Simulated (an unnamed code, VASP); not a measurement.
# Cross-check of AlN between VASP and the unnamed code, part 2 of 3

Aim: how closely do two programs agree when they are given the same cell, functional and k mesh? The cell is taken from a series of runs on this material, whose earlier steps may have relaxed, scaled, displaced or heated it; both programs get it as it stands.

VASP 6.6.1 and the unnamed code.

So far: The structure; the unnamed code: zone-centre phonons, PBE, pair 1.

### Step 3. VASP: zone-centre phonons, PBE, pair 1

Level of this step: PBE; plane waves and PAW (N, Al) (VASP).

The same cell, functional and mesh now go to VASP, with its own data sets.

Lines of VASP's logs that name or quote its potential files are left out.

File INCAR:

```
SYSTEM = AlN
PREC = Accurate
ENCUT = 600
EDIFF = 1E-08
NELM = 120
ISMEAR = 0
SIGMA = 0.01
LREAL = .FALSE.
ALGO = Normal
GGA = PE
NBANDS = 10
LORBIT = 11
LWAVE = .FALSE.
LCHARG = .FALSE.
ISIF = 2
IBRION = 8
LEPSILON = .TRUE.
LASPH = .TRUE.
GGA_COMPAT = .FALSE.
EFERMI = MIDGAP
KPAR = 2
```

File POSCAR:

```
AlN
1.0
   -0.0197016853      2.2035691221      2.2035691221
    2.2035691221     -0.0197016853      2.2035691221
    2.2035691221      2.2035691221     -0.0197016853
N Al
1 1
Direct
    0.2505743809      0.2505743809      0.2505743809
    0.9994256191      0.9994256191      0.9994256191
```

File KPOINTS:

```
Automatic mesh
0
Gamma
12 12 12
0 0 0
```

PAW data sets: N and Al (PBE family, release 64).

Run with:

```sh
> mpirun -np 2 vasp_std
```

Numbers of over 12 decimals in the logs are rounded to 6 here.

Log:

```text
[banner, memory and clock lines left out]
running    2 mpi-ranks, on    1 nodes
 distrk:  each k-point on    1 cores,    2 groups
 distr:  one band on    1 cores,    1 groups

 POSCAR found type information on POSCAR N Al
 POSCAR found :  2 types and       2 ions
 LDA part: xc-table for (Slater+PW92), standard interpolation
 POSCAR, INCAR and KPOINTS ok, starting setup
 FFT: planning ... GRIDC
 FFT: planning ... GRID_SOFT
 FFT: planning ... GRID
 WAVECAR not read
 entering main loop
       N       E                     dE             d eps       ncg     rms          rms(c)
DAV:   1     0.156611494873E+02    0.15661E+02   -0.42648E+03  3812   0.758E+02
DAV:   2    -0.159750333965E+02   -0.31636E+02   -0.30547E+02  4598   0.160E+02
DAV:   3    -0.171441070328E+02   -0.11691E+01   -0.11673E+01  4548   0.312E+01
DAV:   4    -0.171503220314E+02   -0.62150E-02   -0.62145E-02  4312   0.232E+00
DAV:   5    -0.171503966825E+02   -0.74651E-04   -0.74650E-04  4368   0.249E-01    0.843E+00
DAV:   6    -0.148525511103E+02    0.22978E+01   -0.12521E+01  4562   0.197E+01    0.281E+00
DAV:   7    -0.148488959360E+02    0.36552E-02   -0.13088E-01  4100   0.315E+00    0.196E+00
DAV:   8    -0.148434232922E+02    0.54726E-02   -0.26124E-02  3986   0.182E+00    0.528E-01
DAV:   9    -0.148423836668E+02    0.10396E-02   -0.26792E-03  4398   0.362E-01    0.224E-01
DAV:  10    -0.148424482509E+02   -0.64584E-04   -0.50644E-04  4196   0.155E-01    0.246E-02
DAV:  11    -0.148424509484E+02   -0.26975E-05   -0.21048E-05  4330   0.316E-02    0.140E-02
DAV:  12    -0.148424510046E+02   -0.56241E-07   -0.10041E-06  4176   0.880E-03    0.205E-03
DAV:  13    -0.148424509990E+02    0.56041E-08   -0.18647E-07  4318   0.266E-03    0.632E-04
DAV:  14    -0.148424510035E+02   -0.44764E-08   -0.14109E-08  2362   0.909E-04
   1 F= -.14842451E+02 E0= -.14842451E+02  d E =0.000000E+00
 Linear response reoptimize wavefunctions to high precision
DAV:   1    -0.148424510038E+02   -0.30826E-09   -0.16059E-09  3956   0.329E-04
DAV:   2    -0.148424510038E+02   -0.14040E-10   -0.21889E-11  2102   0.409E-05
 Linear response G [H, r] |phi>, progress :
  Direction:   1
       N       E                     dE             d eps       ncg     rms
RMM:   1    -0.341617038483E+02   -0.34162E+02    0.71218E+00  9213   0.523E+01
RMM:   2    -0.302079309772E+02    0.39538E+01   -0.12490E+00  6149   0.105E+01
RMM:   3    -0.302189037048E+02   -0.10973E-01   -0.16573E-02  6265   0.105E+00
RMM:   4    -0.302191077683E+02   -0.20406E-03   -0.30119E-04  6507   0.134E-01
RMM:   5    -0.302191053681E+02    0.24002E-05   -0.10095E-05  6591   0.204E-02
RMM:   6    -0.302191053274E+02    0.40724E-07   -0.26785E-06  6907   0.326E-03
RMM:   7    -0.302191051397E+02    0.18768E-06   -0.61579E-07  6830   0.725E-04
RMM:   8    -0.302191051298E+02    0.99393E-08   -0.10607E-06  6404   0.284E-04
RMM:   9    -0.302191051041E+02    0.25690E-07   -0.50035E-07  5260   0.223E-04
RMM:  10    -0.302191051078E+02   -0.37014E-08    0.15645E-06  4778   0.222E-04
RMM:  11    -0.302191051041E+02    0.36883E-08    0.44520E-06  4252   0.222E-04
RMM:  12    -0.302191051019E+02    0.21459E-08    0.17266E-06  3564   0.223E-04
 Linear response G [H, r] |phi>, progress :
  Direction:   2
       N       E                     dE             d eps       ncg     rms
RMM:   1    -0.326789968312E+02   -0.32679E+02    0.45734E+00  9406   0.511E+01
RMM:   2    -0.311857252053E+02    0.14933E+01   -0.11227E+00  6097   0.998E+00
RMM:   3    -0.311976464815E+02   -0.11921E-01   -0.16436E-02  6240   0.103E+00
RMM:   4    -0.311977602898E+02   -0.11381E-03   -0.35580E-04  6488   0.132E-01
RMM:   5    -0.311977514363E+02    0.88535E-05   -0.13155E-05  6580   0.200E-02
RMM:   6    -0.311977511866E+02    0.24974E-06   -0.39711E-06  6906   0.317E-03
RMM:   7    -0.311977507843E+02    0.40223E-06    0.31746E-07  6888   0.719E-04
RMM:   8    -0.311977507562E+02    0.28149E-07    0.12710E-06  6378   0.290E-04
RMM:   9    -0.311977507516E+02    0.45524E-08    0.13585E-07  5255   0.234E-04
RMM:  10    -0.311977507483E+02    0.33691E-08   -0.79503E-07  4781   0.234E-04
RMM:  11    -0.311977507479E+02    0.34092E-09   -0.29752E-06  4127   0.235E-04
RMM:  12    -0.311977507547E+02   -0.67958E-08   -0.28634E-07  3578   0.235E-04
 Linear response G [H, r] |phi>, progress :
  Direction:   3
       N       E                     dE             d eps       ncg     rms
RMM:   1    -0.275242435801E+02   -0.27524E+02    0.75584E+01  9064   0.519E+01
RMM:   2    -0.260757209380E+02    0.14485E+01   -0.11757E+00  6142   0.997E+00
RMM:   3    -0.260866539194E+02   -0.10933E-01   -0.17338E-02  6231   0.102E+00
RMM:   4    -0.260868150770E+02   -0.16116E-03   -0.30647E-04  6487   0.128E-01
RMM:   5    -0.260868115926E+02    0.34844E-05   -0.11008E-05  6667   0.198E-02
RMM:   6    -0.260868114637E+02    0.12892E-06   -0.28549E-06  6917   0.321E-03
RMM:   7    -0.260868112403E+02    0.22334E-06   -0.43876E-07  6788   0.698E-04
RMM:   8    -0.260868112252E+02    0.15155E-07   -0.47392E-07  6320   0.259E-04
RMM:   9    -0.260868112061E+02    0.19053E-07   -0.21904E-07  5200   0.199E-04
RMM:  10    -0.260868112058E+02    0.27602E-09   -0.21800E-07  4766   0.197E-04
RMM:  11    -0.260868112066E+02   -0.72247E-09   -0.92857E-07  4248   0.197E-04
RMM:  12    -0.260868112077E+02   -0.11943E-08    0.26980E-07  3555   0.197E-04
[...]
RMM:   5    -0.171459416072E+00   -0.50025E-08   -0.13903E-08  6439   0.684E-04
 change of polarisation eV/A/(eV/A) component  3 :     0.014    -0.084     0.343
 dielectric tensor                  component  3 :     0.116    -0.698     3.861
 Linear response to external field, progress :
  Direction:   1
       N       E                     dE             d eps       ncg     rms          rms(c)
RMM:   1    -0.221989616434E+00   -0.22199E+00   -0.81034E-01 21508   0.231E+00
RMM:   2    -0.227821659993E+00   -0.58320E-02   -0.20440E-03 15519   0.326E-01    0.708E-01
RMM:   3    -0.224778155969E+00    0.30435E-02   -0.30217E-03 15092   0.376E-01    0.432E-01
RMM:   4    -0.239090128020E+00   -0.14312E-01   -0.49835E-03 15799   0.491E-01    0.631E-02
RMM:   5    -0.241509379717E+00   -0.24193E-02   -0.91320E-05 15850   0.779E-02    0.114E-02
RMM:   6    -0.241696296863E+00   -0.18692E-03   -0.15084E-06 16390   0.102E-02    0.573E-03
RMM:   7    -0.241860833357E+00   -0.16454E-03   -0.86706E-07 15894   0.788E-03    0.423E-04
RMM:   8    -0.241857601575E+00    0.32318E-05   -0.33702E-09 16657   0.506E-04    0.182E-04
RMM:   9    -0.241858093596E+00   -0.49202E-06   -0.15233E-09 15394   0.328E-04    0.128E-05
RMM:  10    -0.241858074066E+00    0.19530E-07   -0.35295E-10 11094   0.346E-05    0.418E-06
 change of polarisation eV/A/(eV/A) component  1 :     0.438     0.047    -0.051
 dielectric tensor                  component  1 :     4.657     0.393    -0.424
 Linear response to external field, progress :
  Direction:   2
       N       E                     dE             d eps       ncg     rms          rms(c)
RMM:   1    -0.222004734394E+00   -0.22200E+00   -0.81049E-01 21509   0.231E+00
RMM:   2    -0.227821722371E+00   -0.58170E-02   -0.20415E-03 15516   0.326E-01    0.708E-01
RMM:   3    -0.224778211012E+00    0.30435E-02   -0.30214E-03 15093   0.376E-01    0.432E-01
RMM:   4    -0.239090534225E+00   -0.14312E-01   -0.49833E-03 15798   0.491E-01    0.631E-02
RMM:   5    -0.241510532260E+00   -0.24200E-02   -0.91398E-05 15843   0.780E-02    0.114E-02
RMM:   6    -0.241696650732E+00   -0.18612E-03   -0.15073E-06 16394   0.102E-02    0.571E-03
RMM:   7    -0.241860889009E+00   -0.16424E-03   -0.86508E-07 15885   0.786E-03    0.422E-04
RMM:   8    -0.241857707179E+00    0.31818E-05   -0.38197E-09 16656   0.506E-04    0.182E-04
RMM:   9    -0.241858200951E+00   -0.49377E-06   -0.17143E-09 15395   0.328E-04    0.129E-05
RMM:  10    -0.241858183020E+00    0.17932E-07   -0.12348E-10 11064   0.347E-05    0.419E-06
 change of polarisation eV/A/(eV/A) component  2 :     0.025     0.438    -0.029
 dielectric tensor                  component  2 :     0.212     4.657    -0.243
 Linear response to external field, progress :
  Direction:   3
       N       E                     dE             d eps       ncg     rms          rms(c)
RMM:   1    -0.222030316254E+00   -0.22203E+00   -0.81074E-01 21502   0.230E+00
RMM:   2    -0.227821603859E+00   -0.57913E-02   -0.20450E-03 15514   0.326E-01    0.708E-01
RMM:   3    -0.224778192139E+00    0.30434E-02   -0.30216E-03 15090   0.376E-01    0.432E-01
RMM:   4    -0.239090319055E+00   -0.14312E-01   -0.49833E-03 15798   0.491E-01    0.631E-02
RMM:   5    -0.241509900683E+00   -0.24196E-02   -0.91323E-05 15849   0.779E-02    0.114E-02
RMM:   6    -0.241696461207E+00   -0.18656E-03   -0.14982E-06 16389   0.102E-02    0.572E-03
RMM:   7    -0.241860844165E+00   -0.16438E-03   -0.86427E-07 15885   0.787E-03    0.423E-04
RMM:   8    -0.241857636630E+00    0.32075E-05   -0.29615E-09 16656   0.506E-04    0.182E-04
RMM:   9    -0.241858129235E+00   -0.49261E-06   -0.16097E-09 15389   0.328E-04    0.128E-05
RMM:  10    -0.241858109931E+00    0.19304E-07    0.12012E-10 11060   0.347E-05    0.419E-06
 change of polarisation eV/A/(eV/A) component  3 :     0.047    -0.050     0.438
 dielectric tensor                  component  3 :     0.390    -0.421     4.657
 Linear response DOF=           2
 Linear response progress:
  Degree of freedom:   1/  2
       N       E                     dE             d eps       ncg     rms          rms(c)
RMM:   1    -0.233233544334E+00   -0.23323E+00    0.22433E-01 19103   0.330E+00
RMM:   2    -0.234573820686E+00   -0.13403E-02   -0.23131E-03 14615   0.454E-01    0.168E-01
RMM:   3    -0.235584063831E+00   -0.10102E-02   -0.62117E-04 14167   0.178E-01    0.843E-02
RMM:   4    -0.237473043155E+00   -0.18890E-02   -0.53796E-04 13995   0.163E-01    0.231E-02
RMM:   5    -0.237505781291E+00   -0.32738E-04   -0.17887E-05 15813   0.390E-02    0.262E-03
RMM:   6    -0.237521166847E+00   -0.15386E-04   -0.20814E-07 16301   0.364E-03    0.110E-03
RMM:   7    -0.237515982153E+00    0.51847E-05   -0.56973E-08 16011   0.155E-03    0.872E-05
RMM:   8    -0.237515017591E+00    0.96456E-06   -0.43510E-09 16617   0.181E-04    0.513E-05
RMM:   9    -0.237515038777E+00   -0.21186E-07   -0.41055E-09 16582   0.870E-05    0.458E-06
RMM:  10    -0.237515051492E+00   -0.12715E-07   -0.52360E-09 17603   0.231E-05    0.250E-06
RMM:  11    -0.237515060100E+00   -0.86075E-08   -0.27486E-09 15251   0.201E-05    0.208E-07
 first order change of Fermi-energy   0.85816E+00
 force on displaced ion       1 direction 1 : -13.064  -0.160  -0.160
 Born effective charge ion    1 direction 1 :  -2.540   0.004   0.004
 Linear response progress:
  Degree of freedom:   2/  2
       N       E                     dE             d eps       ncg     rms          rms(c)
RMM:   1    -0.580257434344E-02   -0.58026E-02   -0.37789E-03 22978   0.705E-01
RMM:   2    -0.521379189075E-02    0.58878E-03   -0.30663E-04 14720   0.158E-01    0.807E-02
RMM:   3    -0.512694472563E-02    0.86847E-04   -0.60551E-05 15341   0.521E-02    0.450E-02
RMM:   4    -0.513198908053E-02   -0.50444E-05   -0.58329E-05 15121   0.517E-02    0.821E-03
RMM:   5    -0.512763325983E-02    0.43558E-05   -0.24737E-06 15546   0.115E-02    0.150E-03
RMM:   6    -0.512544457405E-02    0.21887E-05   -0.23831E-07 15917   0.269E-03    0.514E-04
RMM:   7    -0.512357319513E-02    0.18714E-05   -0.13227E-07 15893   0.938E-04    0.523E-05
RMM:   8    -0.512354796633E-02    0.25229E-07   -0.27834E-09 16196   0.960E-05    0.338E-05
RMM:   9    -0.512354960921E-02   -0.16429E-08   -0.64998E-10 16225   0.427E-05    0.333E-06
 first order change of Fermi-energy  -0.85762E+00
 force on displaced ion       2 direction 1 : -13.067  -0.159  -0.159
 Born effective charge ion    2 direction 1 :   2.540  -0.004  -0.004
 Born effective charges drift removed
 Linear response finished
```

OUTCAR, selected parts (step 3):

```text
ion  position               nearest neighbor table
   1  0.251  0.251  0.251-   2 1.91   2 1.92   2 1.92   2 1.92
   2  0.999  0.999  0.999-   1 1.91   1 1.92   1 1.92   1 1.92

  LATTYP: Found a trigonal (rhomboedric) cell.
 ALAT       =     3.1163796155
 COS(alpha) =     0.4910395671

 Subroutine GETGRP returns: Found  6 space group operations
 (whereof  6 operations were pure point group operations)

The static configuration has the point symmetry C_3v.

 Found    189 irreducible k-points:

   k-points           NKPTS =    189   k-points in BZ     NKDIM =    189   number of bands    NBANDS=     10

   dimension x,y,z NGX =    28 NGY =   28 NGZ =   28
   dimension x,y,z NGXF=    56 NGYF=   56 NGZF=   56

   ENCUT  =  600.0 eV  44.10 Ry    6.64 a.u.   6.22  6.22  6.22*2*pi/ulx,y,z

   NELECT =       8.0000    total number of electrons

 k-points in reciprocal lattice and weights: Automatic mesh
   0.00000000  0.00000000  0.00000000       0.001
   0.08333333  0.00000000 -0.00000000       0.003
   0.16666667 -0.00000000 -0.00000000       0.003
   0.25000000 -0.00000000 -0.00000000       0.003
   0.33333333  0.00000000  0.00000000       0.003
   0.41666667  0.00000000  0.00000000       0.003
   0.50000000 -0.00000000 -0.00000000       0.002
   0.08333333  0.08333333  0.00000000       0.003
   0.16666667  0.08333333 -0.00000000       0.007
[...]
-0.41666667  0.50000000  0.41666667       0.003
   0.50000000  0.50000000  0.50000000       0.001

 average (electrostatic) potential at core
       1 -60.3762       2 -72.1662

  Total       -0.4572347     -0.4572347     -0.4572347      0.2092982      0.2092982      0.2092982
  in kB      -33.7795761    -33.7795761    -33.7795761     15.4625274     15.4625274     15.4625274
  external PRESSURE =     -33.7795761 kB  Pullay stress =       0.0000000 kB

  energy-cutoff  :      600.00
  volume of cell :       21.69
      direct lattice vectors                 reciprocal lattice vectors
    -0.019701685  2.203569122  2.203569122    -0.223884000  0.225903762  0.225903762
     2.203569122 -0.019701685  2.203569122     0.225903762 -0.223884000  0.225903762
     2.203569122  2.203569122 -0.019701685     0.225903762  0.225903762 -0.223884000

 POSITION                                       TOTAL-FORCE (eV/Angst)
 -----------------------------------------------------------------------------------
      1.09938      1.09938      1.09938        -0.000004     -0.000004     -0.000004
      4.38492      4.38492      4.38492         0.000004      0.000004      0.000004
 -----------------------------------------------------------------------------------
    total drift:                                0.000253      0.000253      0.000253

 MACROSCOPIC STATIC DIELECTRIC TENSOR (including local field effects in DFT)
 ------------------------------------------------------
           4.656558    -0.015508    -0.015508
          -0.015508     4.656558    -0.015508
          -0.015508    -0.015508     4.656558
 ------------------------------------------------------

 PIEZOELECTRIC TENSOR (including local field effects)  for field in x, y, z        (C/m^2)
          XX          YY          ZZ          XY          YZ          ZX
  --------------------------------------------------------------------------------
  x     0.00009     0.00793     0.00793     0.00912    -0.63803     0.00912
  y     0.00793     0.00009     0.00793     0.00912     0.00912    -0.63803
  z     0.00793     0.00793     0.00009    -0.63803     0.00912     0.00912

 BORN EFFECTIVE CHARGES (including local field effects) (in |e|, cummulative output)
 ---------------------------------------------------------------------------------
 ion    1
    1    -2.53979     0.00420     0.00420
    2     0.00420    -2.53979     0.00420
    3     0.00420     0.00420    -2.53979
 ion    2
    1     2.53979    -0.00420    -0.00420
    2    -0.00420     2.53979    -0.00420
    3    -0.00420    -0.00420     2.53979

 Eigenvectors and eigenvalues of the dynamical matrix
 ----------------------------------------------------

   1 f  =   18.838433 THz   118.365363 2PiTHz  628.382473 cm-1    77.909462 meV
             X         Y         Z           dx          dy          dz
      1.099379  1.099379  1.099379    -0.468449   -0.468449   -0.468449
      4.384916  4.384916  4.384916     0.337474    0.337474    0.337474

   2 f  =   18.498167 THz   116.227410 2PiTHz  617.032430 cm-1    76.502237 meV
             X         Y         Z           dx          dy          dz
      1.099379  1.099379  1.099379    -0.590835    0.035918    0.554917
      4.384916  4.384916  4.384916     0.425665   -0.025877   -0.399788

   3 f  =   18.498167 THz   116.227410 2PiTHz  617.032430 cm-1    76.502237 meV
             X         Y         Z           dx          dy          dz
      1.099379  1.099379  1.099379    -0.299645    0.661500   -0.361856
      4.384916  4.384916  4.384916     0.215878   -0.476575    0.260698

   4 f/i=    0.000552 THz     0.003470 2PiTHz    0.018422 cm-1     0.002284 meV
             X         Y         Z           dx          dy          dz
      1.099379  1.099379  1.099379     0.337474    0.337474    0.337474
      4.384916  4.384916  4.384916     0.468449    0.468449    0.468449

   5 f/i=    0.001032 THz     0.006483 2PiTHz    0.034418 cm-1     0.004267 meV
             X         Y         Z           dx          dy          dz
      1.099379  1.099379  1.099379    -0.477262    0.235301    0.241961
      4.384916  4.384916  4.384916    -0.662453    0.326605    0.335848

   6 f/i=    0.001032 THz     0.006483 2PiTHz    0.034418 cm-1     0.004267 meV
             X         Y         Z           dx          dy          dz
      1.099379  1.099379  1.099379     0.003845   -0.415243    0.411399
      4.384916  4.384916  4.384916     0.005337   -0.576370    0.571033

 MACROSCOPIC STATIC DIELECTRIC TENSOR IONIC CONTRIBUTION
 ------------------------------------------------------
           4.120930    -0.063188    -0.063188
          -0.063188     4.120930    -0.063188
          -0.063188    -0.063188     4.120930
 ------------------------------------------------------

 ELASTIC MODULI CONTR FROM IONIC RELAXATION (kBar)
 Direction    XX          YY          ZZ          XY          YZ          ZX
 --------------------------------------------------------------------------------
 XX          -1.3802     -1.1967     -1.1967     -9.1945    -16.0701     -9.3217
 YY          -1.1967     -1.3802     -1.1967     -9.3217     -9.1945    -16.0701
 ZZ          -1.1967     -1.1967     -1.3802    -16.0701     -9.3217     -9.1945
 XY          -9.1945     -9.3217    -16.0701   -274.2748    -21.3646    -21.3646
 YZ         -16.0701     -9.1945     -9.3217    -21.3646   -274.2748    -21.3646
 ZX          -9.3217    -16.0701     -9.1945    -21.3646    -21.3646   -274.2748
 --------------------------------------------------------------------------------

 PIEZOELECTRIC TENSOR IONIC CONTR  for field in x, y, z        (C/m^2)
          XX          YY          ZZ          XY          YZ          ZX
  --------------------------------------------------------------------------------
  x     0.05589     0.02982     0.02982     0.02131     0.99818     0.03938
  y     0.02982     0.05589     0.02982     0.03938     0.02131     0.99818
  z     0.02982     0.02982     0.05589     0.99818     0.03938     0.02131
```

### Step 4. Side by side

Known differences besides the potentials themselves: fixed occupations in the unnamed code, narrow Gaussian smearing in VASP; the cutoff is 420 eV in the unnamed code and 600 eV in VASP. Total energies have different zeros and are not compared.

Compared:

```
                                     quantity  unnamed  VASP  difference
                                        ε∞ xx    4.66   4.66     +0.06 %
                                        ε∞ yy    4.66   4.66     +0.06 %
                                        ε∞ zz    4.66   4.66     +0.06 %
 Born charge of N1 (mean of the diagonal) (e)   -2.55  -2.54       -0.01
Born charge of Al2 (mean of the diagonal) (e)    2.55   2.54       +0.01
                   optical mode 1 to 2 (cm⁻¹)   616.4  617.0     -0.11 %
                        optical mode 3 (cm⁻¹)   627.6  628.4     -0.12 %
```

Modes are paired by rising frequency, not by their patterns, so a pair may set unlike modes beside each other; they are those without the splitting of longitudinal modes.

[end of part 2 of 3]

[Lines on the potential files, build, host, timing and source positions are cut from VASP's logs without a mark.]

[Logs are printed without paths, hosts, clocks, repeated set-up lines and the standing remarks that a program may print on its own settings, such as how far it seeks lower states.]

[Hosts, paths, dates, database ids (printed as entryN), source tags and the programs' standing remarks are cut or masked in the printed files.]

[VASP runs that did not converge can be left out without a line of their own.]
